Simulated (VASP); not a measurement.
# Settings for Be: stacking-fault energies

Be, P6_3/mmc (no. 194), 10 atoms in the cell. PBE, tilted supercell; PAW potentials Be (PBE set). VASP 6.6.1.

Wanted: fault energies within 12 mJ/m².

Slip plane: (0001); Slip vector: 1/3<10-10>.

The series start from k-point spacing (1/Å): 0.25; Cutoff (eV): 320; Smearing width (eV): 0.15; Layers: 6. Each series keeps the choices made before it, and each single choice may use up half of a tolerance. Times cover all steps of a run.

## k-point spacing (1/Å)

| k-point spacing (1/Å) | Fault energies, largest deviation (mJ/m²) | Time (s) |
|---|---|---|
| 0.45 | 191 | 61 |
| 0.25 | 20 | 113 |
| 0.16 (reference) | 0 | 254 |

## Cutoff (eV)

| Cutoff (eV) | Fault energies, largest deviation (mJ/m²) | Time (s) |
|---|---|---|
| 200 | 11 | 132 |
| 320 | 0 | 254 |
| 400 (reference) | 0 | 319 |

## Smearing width (eV)

| Smearing width (eV) | Fault energies, largest deviation (mJ/m²) | Time (s) |
|---|---|---|
| 0.4 | 2 | 266 |
| 0.15 | 3 | 254 |
| 0.05 (reference) | 0 | 256 |

## Layers

| Layers | Fault energies, largest deviation (mJ/m²) | Time (s) |
|---|---|---|
| 4 | 10 | 168 |
| 6 | 7 | 266 |
| 10 (reference) | 0 | 1074 |

## Question

The rows run from the loosest to the tightest. For each series: choose the loosest value from which every tighter one stays within half of the tolerance.

## Answer

- k-point spacing (1/Å): 0.16, the tightest run, since the next looser one is off by more than half of the tolerance (convergence isn't shown beyond it)
- Cutoff (eV): 320
- Smearing width (eV): 0.4
- Layers: 10, the tightest run, since the next looser one is off by more than half of the tolerance (convergence isn't shown beyond it)

## All choices together

| Input | Fault energies, largest deviation (mJ/m²) | Time (s) |
|---|---|---|
| unrelaxed, coarse mesh (naive) | 54 | 14 |
| chosen settings | 12 | 1074 |
| reference settings throughout | 0 | 1157 |

The chosen settings stay within the tolerance of the reference run, but the reference itself isn't shown to be converged in: k-point spacing (1/Å), Layers.

Values of the reference run: Fault energies: 0, 325.6, 800.1, 740.5, 528.9 mJ/m².

## The input

INCAR.step1:
```
ALGO     = Normal         # electronic algorithm
EDIFF    = 1E-7           # SCF threshold, eV
EDIFFG   = -0.005         # ionic threshold
ENCUT    = 380            # plane-wave cutoff, eV
IBRION   = 2              # ionic algorithm
ISIF     = 3              # what is computed and relaxed
ISMEAR   = 1              # smearing method
KPAR     = 4            
LASPH    = True           # aspherical terms in the spheres
LCHARG   = False          # write CHGCAR
LREAL    = False          # projectors in reciprocal space
LWAVE    = False          # write WAVECAR
NELM     = 100            # most SCF steps
NSW      = 30             # ionic steps
PREC     = Accurate       # precision mode
SIGMA    = 0.15           # smearing width, eV
```

INCAR.step2:
```
ALGO     = Normal         # electronic algorithm
EDIFF    = 1E-6           # SCF threshold, eV
ENCUT    = 320            # plane-wave cutoff, eV
ISMEAR   = 1              # smearing method
KPAR     = 4            
LASPH    = True           # aspherical terms in the spheres
LCHARG   = False          # write CHGCAR
LREAL    = False          # projectors in reciprocal space
LWAVE    = False          # write WAVECAR
NCORE    = 1            
NELM     = 100            # most SCF steps
PREC     = Accurate       # precision mode
SIGMA    = 0.4            # smearing width, eV
```

INCAR.step3, as INCAR.step2 but for:
```
+ EDIFFG = -0.02
+ IBRION = 2
+ NSW = 20
```

KPOINTS.step1:
```
k-points
0
Gamma
  16 16 9
```

KPOINTS.step2:
```
Automatic mesh
0
Gamma
  20 20 3
  0 0 0
```

POSCAR.step1:
```
Be
1.0
    2.2853000000      0.0000000000      0.0000000000
   -1.1426500000      1.9791278600      0.0000000000
    0.0000000000      0.0000000000      3.5842000000
Be
2
Direct
    0.6666666700      0.3333333300      0.7500000000
    0.3333333300      0.6666666700      0.2500000000
```

POSCAR.step2:
```
Be
1.0
    2.2666370765      0.0000000000      0.0000000000
   -1.1333185383      1.9629652941      0.0000000000
    0.0000000000      0.0000000000     17.7906502096
Be
10
Direct
    0.3333333300      0.6666666700      0.0500000000
    0.6666666700      0.3333333300      0.1500000000
    0.3333333300      0.6666666700      0.2500000000
    0.6666666700      0.3333333300      0.3500000000
    0.3333333300      0.6666666700      0.4500000000
    0.6666666700      0.3333333300      0.5500000000
    0.3333333300      0.6666666700      0.6500000000
    0.6666666700      0.3333333300      0.7500000000
    0.3333333300      0.6666666700      0.8500000000
    0.6666666700      0.3333333300      0.9500000000
```

POSCAR.step3:
```
Be
1.0
    2.2666370765      0.0000000000      0.0000000000
   -1.1333185383      1.9629652941      0.0000000000
    0.0000000000     -0.3271608823     17.7906502096
Be
10
Selective dynamics
Direct
    0.3374999970      0.6750000030      0.0500000000  F F T
    0.6791666700      0.3583333300      0.1500000000  F F T
    0.3541666630      0.7083333370      0.2500000000  F F T
    0.6958333370      0.3916666630      0.3500000000  F F T
    0.3708333300      0.7416666700      0.4500000000  F F T
    0.7125000030      0.4249999970      0.5500000000  F F T
    0.3874999970      0.7750000030      0.6500000000  F F T
    0.7291666700      0.4583333300      0.7500000000  F F T
    0.4041666630      0.8083333370      0.8500000000  F F T
    0.7458333370      0.4916666630      0.9500000000  F F T
```

POSCAR.step4:
```
Be
1.0
    2.2666370765      0.0000000000      0.0000000000
   -1.1333185383      1.9629652941      0.0000000000
    0.0000000000     -0.6543217647     17.7906502096
Be
10
Selective dynamics
Direct
    0.3416666630      0.6833333370      0.0500000000  F F T
    0.6916666700      0.3833333300      0.1500000000  F F T
    0.3749999970      0.7500000030      0.2500000000  F F T
    0.7250000030      0.4499999970      0.3500000000  F F T
    0.4083333300      0.8166666700      0.4500000000  F F T
    0.7583333370      0.5166666630      0.5500000000  F F T
    0.4416666630      0.8833333370      0.6500000000  F F T
    0.7916666700      0.5833333300      0.7500000000  F F T
    0.4749999970      0.9500000030      0.8500000000  F F T
    0.8250000030      0.6499999970      0.9500000000  F F T
```

POSCAR.step5:
```
Be
1.0
    2.2666370765      0.0000000000      0.0000000000
   -1.1333185383      1.9629652941      0.0000000000
    0.0000000000     -0.9814826470     17.7906502096
Be
10
Selective dynamics
Direct
    0.3458333300      0.6916666700      0.0500000000  F F T
    0.7041666700      0.4083333300      0.1500000000  F F T
    0.3958333300      0.7916666700      0.2500000000  F F T
    0.7541666700      0.5083333300      0.3500000000  F F T
    0.4458333300      0.8916666700      0.4500000000  F F T
    0.8041666700      0.6083333300      0.5500000000  F F T
    0.4958333300      0.9916666700      0.6500000000  F F T
    0.8541666700      0.7083333300      0.7500000000  F F T
    0.5458333300      0.0916666700      0.8500000000  F F T
    0.9041666700      0.8083333300      0.9500000000  F F T
```

POSCAR.step6:
```
Be
1.0
    2.2666370765      0.0000000000      0.0000000000
   -1.1333185383      1.9629652941      0.0000000000
    0.0000000000     -1.3086435294     17.7906502096
Be
10
Selective dynamics
Direct
    0.3499999970      0.7000000030      0.0500000000  F F T
    0.7166666700      0.4333333300      0.1500000000  F F T
    0.4166666630      0.8333333370      0.2500000000  F F T
    0.7833333370      0.5666666630      0.3500000000  F F T
    0.4833333300      0.9666666700      0.4500000000  F F T
    0.8500000030      0.6999999970      0.5500000000  F F T
    0.5499999970      0.1000000030      0.6500000000  F F T
    0.9166666700      0.8333333300      0.7500000000  F F T
    0.6166666630      0.2333333370      0.8500000000  F F T
    0.9833333370      0.9666666630      0.9500000000  F F T
```

Commands (each step's output is kept before the next begins):
```
cat potpaw_PBE.64/Be/POTCAR > POTCAR
cp INCAR.step1 INCAR
cp KPOINTS.step1 KPOINTS
cp POSCAR.step1 POSCAR
mpirun -np 4 vasp_std > vasp.out
rm WAVECAR CHG
cp INCAR.step2 INCAR
cp KPOINTS.step2 KPOINTS
cp POSCAR.step2 POSCAR
mpirun -np 4 vasp_std > vasp.out
rm WAVECAR CHG
cp INCAR.step3 INCAR
cp POSCAR.step3 POSCAR
mpirun -np 4 vasp_std > vasp.out
rm WAVECAR CHG
cp POSCAR.step4 POSCAR
mpirun -np 4 vasp_std > vasp.out
rm WAVECAR CHG
cp POSCAR.step5 POSCAR
mpirun -np 4 vasp_std > vasp.out
rm WAVECAR CHG
cp POSCAR.step6 POSCAR
mpirun -np 4 vasp_std > vasp.out
```

The chosen input took VASP 6.6.1 1074 s on 4 cores (Intel Xeon Platinum 8259CL @ 2.50GHz (Skylake/Cascade Lake)), a shared host.

## An input that fails: tetrahedra on too few k points

VASP's message: VERY BAD NEWS! internal error in subroutine BZINTS: Tetrahedron method fails (number of k-points < 4) 2.

Changes against the starting input:
```
(step 2)
- ISMEAR = 1
+ ISMEAR = -5
(KPOINTS.step2)
-  13 13 3
+  2 2 1
```
